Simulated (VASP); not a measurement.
# Li2MnO2 (P-3m1) in VASP: electric field gradients with PBEsol+U

Aim: the electric field gradients of Li2MnO2 with PBEsol+U.

Program: VASP 6.6.1. These are calculated values, not measurements. Logs are shortened: lines on timing, memory, paths and dates and some standing lists are left out, and cuts for length are marked.

## Step 1: The structure

The structure is trigonal, space group P-3m1 (No. 164). The conventional cell has a = 3.195 Å, b = 3.195 Å, c = 5.303 Å, α = 90.00°, β = 90.00°, γ = 120.00°. Mn (site symmetry -3m) is surrounded by 6 O at 2.27 Å. O (site symmetry 3m) is surrounded by 4 Li at 1.91 to 1.99 Å. Li (site symmetry 3m) has 4 O at 1.91 to 1.99 Å and 3 Li at 2.18 Å as nearest neighbours.

## Step 2: Electric field gradients, PBEsol+U, collinear spin, typed start

INCAR

```
SYSTEM = Li2MnO2
ALGO     = Normal         ! electronic algorithm
EDIFF    = 1E-8           ! SCF threshold, eV
ENCUT    = 520            ! plane-wave cutoff, eV
GGA      = PS             ! functional
ISIF     = 2              ! what is computed and relaxed
ISMEAR   = -1             ! smearing method
ISPIN    = 2              ! spin polarisation
LASPH    = .TRUE.         ! aspherical terms in the spheres
LCHARG   = .FALSE.        ! write CHGCAR
LDAU     = .TRUE.         ! DFT+U
LDAUJ    = 0 0 0        
LDAUL    = 2 -1 -1        ! shell
LDAUPRINT= 1            
LDAUTYPE = 2            
LDAUU    = 4 0 0          ! U, eV
LEFG     = .TRUE.       
LMAXMIX  = 4              ! l up to which the mixer works
LORBIT   = 11             ! projections on sites
LREAL    = .FALSE.        ! projectors in reciprocal space
LWAVE    = .FALSE.        ! write WAVECAR
MAGMOM   = 5 0 0 0 0      ! initial moments
NBANDS   = 28             ! bands
NELM     = 150            ! most SCF steps
PREC     = Accurate       ! precision mode
SIGMA    = 0.01           ! smearing width, eV
```

KPOINTS

```
k-points
0
G
  6 6 4
  0 0 0
```

POSCAR

```
Li2MnO2
1.0
    3.1950000000      0.0000000000      0.0000000000
   -1.5975000000      2.7669511651      0.0000000000
    0.0000000000      0.0000000000      5.3030000000
Mn O Li
1 2 2
Direct
    0.0000000000      0.0000000000      0.0000000000
    0.6666666667      0.3333333333      0.7510000000
    0.3333333333      0.6666666667      0.2490000000
    0.3333333333      0.6666666667      0.6090000000
    0.6666666667      0.3333333333      0.3910000000
```

Potentials or basis: VASP PAW PBE potentials, release 64 (Mn_pv, O, Li_sv).

The run is started by

```console
$ cat potpaw_PBE.64/Mn_pv/POTCAR potpaw_PBE.64/O/POTCAR potpaw_PBE.64/Li_sv/POTCAR > POTCAR
$ mpirun -np 1 vasp_std > vasp.out
```

OUTCAR:

```text
SYSTEM = Li2MnO2
   EDIFF = 1E-8
   ENCUT = 520
   GGA = PS
   ISIF = 2
   ISMEAR = -1
   ISPIN = 2
   LASPH = .TRUE.
   LORBIT = 11
   LREAL = .FALSE.
   NELM = 150
   PREC = Accurate

 ion  position               nearest neighbor table
   1  0.000  0.000  0.000-   2 2.27   3 2.27   2 2.27   3 2.27   2 2.27   3 2.27   4 2.78   5 2.78
                             5 2.78   4 2.78   4 2.78   5 2.78
   2  0.667  0.333  0.751-   5 1.91   4 1.99   4 1.99   4 1.99   1 2.27   1 2.27   1 2.27
   3  0.333  0.667  0.249-   4 1.91   5 1.99   5 1.99   5 1.99   1 2.27   1 2.27   1 2.27
   4  0.333  0.667  0.609-   3 1.91   2 1.99   2 1.99   2 1.99   5 2.18   5 2.18   5 2.18   1 2.78
                             1 2.78   1 2.78
   5  0.667  0.333  0.391-   2 1.91   3 1.99   3 1.99   3 1.99   4 2.18   4 2.18   4 2.18   1 2.78
                             1 2.78   1 2.78

  LATTYP: Found a hexagonal cell.
 ALAT       =     3.1950000000
 C/A-ratio  =     1.6597809077

  Lattice vectors:

 A1 = (   3.1950000000,   0.0000000000,   0.0000000000)
 A2 = (  -1.5975000000,   2.7669511651,   0.0000000000)
 A3 = (   0.0000000000,   0.0000000000,   5.3030000000)

Analysis of symmetry for initial positions (statically):
=====================================================================
 Subroutine PRICEL returns:
 Original cell was already a primitive cell.

 Routine SETGRP: Setting up the symmetry group for a
 hexagonal supercell.

 Subroutine GETGRP returns: Found 12 space group operations
 (whereof 12 operations were pure point group operations)
 out of a pool of 24 trial point group operations.

The static configuration has the point symmetry D_3d.

Analysis of symmetry for dynamics (positions and initial velocities):
=====================================================================
 Subroutine PRICEL returns:
 Original cell was already a primitive cell.

 Routine SETGRP: Setting up the symmetry group for a
 hexagonal supercell.

 Subroutine GETGRP returns: Found 12 space group operations
 (whereof 12 operations were pure point group operations)
 out of a pool of 24 trial point group operations.

The dynamic configuration has the point symmetry D_3d.

Analysis of structural, dynamic, and magnetic symmetry:
=====================================================================
 Subroutine PRICEL returns:
 Original cell was already a primitive cell.

 Routine SETGRP: Setting up the symmetry group for a
 hexagonal supercell.

 Subroutine GETGRP returns: Found 12 space group operations
 (whereof 12 operations were pure point group operations)
 out of a pool of 24 trial point group operations.

The overall configuration has the point symmetry D_3d.

 Subroutine INISYM returns: Found 12 space group operations
 (whereof 12 operations are pure point group operations),
 and found     1 'primitive' translations

----------------------------------------------------------------------------------------

                                     Primitive cell

  volume of cell :      46.8807

  direct lattice vectors                    reciprocal lattice vectors
     3.195000000  0.000000000  0.000000000     0.312989045  0.180704310  0.000000000
    -1.597500000  2.766951165  0.000000000     0.000000000  0.361408619  0.000000000
     0.000000000  0.000000000  5.303000000     0.000000000  0.000000000  0.188572506

  length of vectors
     3.195000000  3.195000000  5.303000000     0.361408619  0.361408619  0.188572506

  position of ions in fractional coordinates (direct lattice)
     0.000000000  0.000000000  0.000000000
     0.666666667  0.333333333  0.751000000
     0.333333333  0.666666667  0.249000000
     0.333333333  0.666666667  0.609000000
     0.666666667  0.333333333  0.391000000

  ion indices of the primitive-cell ions
   primitive index   ion index
[... 145 lines left out ...]
  o =  0.9360  v = -0.0000  0.5745 -0.0000 -0.0000  0.8185  0.0000  0.0000  0.0000  0.0000  0.0000      0.0000  0.0000  0.0000  0.0000  0.0000  0.0000  0.0000  0.0000  0.0000  0.0000
  o =  0.9388  v = -0.0000  0.0000  1.0000 -0.0000  0.0000  0.0000  0.0000  0.0000  0.0000  0.0000      0.0000  0.0000  0.0000  0.0000  0.0000  0.0000  0.0000  0.0000  0.0000  0.0000
  o =  0.9747  v = -0.5745  0.0000 -0.0000  0.8185 -0.0000  0.0000  0.0000  0.0000  0.0000  0.0000      0.0000  0.0000  0.0000  0.0000  0.0000  0.0000  0.0000  0.0000  0.0000  0.0000
  o =  0.9747  v =  0.0000  0.8185 -0.0000 -0.0000 -0.5745  0.0000  0.0000  0.0000  0.0000  0.0000      0.0000  0.0000  0.0000  0.0000  0.0000  0.0000  0.0000  0.0000  0.0000  0.0000

 number of electron      31.0000007 magnetization       4.9999998

 Free energy of the ion-electron system (eV)
  ---------------------------------------------------
  ext. energy  EPLUGINS =         0.00000000
  ---------------------------------------------------
  free energy    TOTEN  =       -30.90292272 eV

  energy without entropy =      -30.90292272  energy(sigma->0) =      -30.90292272

 E-fermi :   4.2111     XC(G=0): -10.9071

 val. band max:        3.9906918613   @ k =   0.0000   0.0000   0.5000
 cond. band min:       6.4128229063   @ k =   0.0000   0.0000   0.0000
 fundamental gap:      2.4221310450
 Fermi energy:         4.2110534734

 spin component 1

 k-point     1 :       0.0000    0.0000    0.0000
  band No.  band energies     occupation
      1     -44.7150      1.00000
      2     -44.7000      1.00000
      3     -44.7000      1.00000
      4     -39.5874      1.00000
      5     -39.2998      1.00000
      6     -13.3979      1.00000
[... 709 lines left out ...]
     26      18.5986      0.00000
     27      20.3654      0.00000
 Fermi energy:         4.2110534734

 spin component 2

 k-point     1 :       0.0000    0.0000    0.0000
  band No.  band energies     occupation
      1     -39.8306      1.00000
      2     -39.8105      1.00000
      3     -39.8105      1.00000
      4     -39.5805      1.00000
      5     -39.2906      1.00000
      6     -13.1957      1.00000
[... 709 lines left out ...]
     26      19.7689      0.00000
     27      21.1094      0.00000
 [bands above 27 left out]

------------------------ aborting loop because EDIFF is reached ----------------------------------------

  FORCE on cell =-STRESS in cart. coord.  units (eV):
  Direction    XX          YY          ZZ          XY          YZ          ZX
  --------------------------------------------------------------------------------------
  -------------------------------------------------------------------------------------
  Total       -0.5822787     -0.5822787     -1.0024751      0.0000000     -0.0000000      0.0000000
  in kB      -19.8997447    -19.8997447    -34.2602248      0.0000000     -0.0000000      0.0000000
  external PRESSURE =     -24.6865714 kB  Pullay stress =       0.0000000 kB

 VOLUME and BASIS-vectors are now :
 -----------------------------------------------------------------------------
  energy-cutoff  :      520.00
  volume of cell :       46.88
      direct lattice vectors                 reciprocal lattice vectors
     3.195000000  0.000000000  0.000000000     0.312989045  0.180704310  0.000000000
    -1.597500000  2.766951165  0.000000000     0.000000000  0.361408619  0.000000000
     0.000000000  0.000000000  5.303000000     0.000000000  0.000000000  0.188572506

 POSITION                                       TOTAL-FORCE (eV/Angst)
 -----------------------------------------------------------------------------------
      0.00000      0.00000      0.00000         0.000000      0.000000      0.000000
      1.59750      0.92232      3.98255         0.000000      0.000000      0.049139
     -0.00000      1.84463      1.32045         0.000000     -0.000000     -0.049139
     -0.00000      1.84463      3.22953        -0.000000      0.000000      0.887435
      1.59750      0.92232      2.07347         0.000000     -0.000000     -0.887435
 -----------------------------------------------------------------------------------
    total drift:                                0.000000     -0.000000      0.000000

  FREE ENERGIE OF THE ION-ELECTRON SYSTEM (eV)
  ---------------------------------------------------
  free  energy   TOTEN  =       -30.9029227202 eV

  energy  without entropy=      -30.9029227202  energy(sigma->0) =      -30.90292272

 Electric field gradients (V/A^2)
---------------------------------------------------------------------
 ion       V_xx      V_yy      V_zz      V_xy      V_xz      V_yz
---------------------------------------------------------------------
   1       1.275     1.270    -2.545    -0.005     0.000    -0.000
   2      -0.611    -0.613     1.223    -0.002     0.000    -0.000
   3      -0.611    -0.613     1.223    -0.002     0.000    -0.000
   4       0.201     0.194    -0.394    -0.006    -0.000     0.000
   5       0.201     0.194    -0.394    -0.006    -0.000     0.000
---------------------------------------------------------------------

 Electric field gradients after diagonalization (V/A^2)
 (convention: |V_zz| > |V_xx| > |V_yy|)
----------------------------------------------------------------------
 ion       V_xx      V_yy      V_zz     asymmetry (V_yy - V_xx)/ V_zz
----------------------------------------------------------------------
   1       1.278     1.267    -2.545       0.005
   2      -0.614    -0.610     1.223       0.003
   3      -0.614    -0.610     1.223       0.003
   4       0.204     0.190    -0.394       0.036
   5       0.204     0.190    -0.394       0.036
----------------------------------------------------------------------

           NMR quadrupolar parameters

 Cq : quadrupolar parameter    Cq=e*Q*V_zz/h
 eta: asymmetry parameters     (V_yy - V_xx)/ V_zz
 Q  : nuclear electric quadrupole moment in mb (millibarn)
----------------------------------------------------------------------
 ion       Cq(MHz)       eta       Q (mb)
----------------------------------------------------------------------
   1      -0.006       0.005       1.000
   2       0.003       0.003       1.000
   3       0.003       0.003       1.000
   4      -0.001       0.036       1.000
   5      -0.001       0.036       1.000
----------------------------------------------------------------------

 total charge

# of ion       s       p       d       tot
------------------------------------------
    1        0.205   6.175   4.940  11.319
    2        1.540   3.452   0.000   4.992
    3        1.540   3.452   0.000   4.992
    4        2.038   0.099   0.000   2.137
    5        2.038   0.099   0.000   2.137
--------------------------------------------------
tot          7.360  13.278   4.940  25.578

 magnetization (x)

# of ion       s       p       d       tot
------------------------------------------
    1        0.026   0.023   4.552   4.600
    2        0.010   0.066   0.000   0.076
    3        0.010   0.066   0.000   0.076
    4        0.001   0.002   0.000   0.004
    5        0.001   0.002   0.000   0.004
--------------------------------------------------
tot          0.048   0.159   4.552   4.758
```

Run time: 58 s. Hardware: 1 thread of Intel Xeon Platinum 8259CL at 2.50GHz (Skylake/Cascade Lake), shared host; peak memory 0.2 GiB.

What came out:

```
Free energy                                           : -30.9029 eV
Largest force                                         : 0.887 eV/Å
Band gap on the k mesh                                : 2.42 eV, indirect (least direct gap 2.66 eV)
Net moment                                            : 5.00 μB per cell
Site moments                                          : Mn +4.60; O +0.08; Li +0.00 μB
Valence electrons inside the program's atomic spheres : Mn 11.32; O 4.99; Li 2.14
```

Forces in eV/Å, atoms in the order of the input:
```
Mn   0.000  0.000  0.000
O    0.000  0.000  0.049
O    0.000  0.000 -0.049
Li   0.000  0.000  0.887
Li   0.000  0.000 -0.887
```

Electric field gradients, principal values (V/Å²):
```
atom     Vxx     Vyy     Vzz
1 Mn   1.267   1.278  -2.545
 2 O  -0.610  -0.614   1.223
 3 O  -0.610  -0.614   1.223
4 Li   0.190   0.204  -0.394
5 Li   0.190   0.204  -0.394
```

Eigenvalues of the final occupation matrices:
```csv
site,spin,trace,eigenvalues
site 1 d,1,4.76,0.94 0.94 0.94 0.97 0.97
site 1 d,2,0.20,0.02 0.02 0.02 0.07 0.07
```

Caveat: the cutoff is under 1.25 times the usual one of these potentials, so pressure, stress and relaxed cells hold a basis-set (Pulay) error; the PAW data sets were made with another functional, which shifts forces and pressure a little; a cell with one magnetic atom can't hold antiferromagnetic order, which such compounds often take.
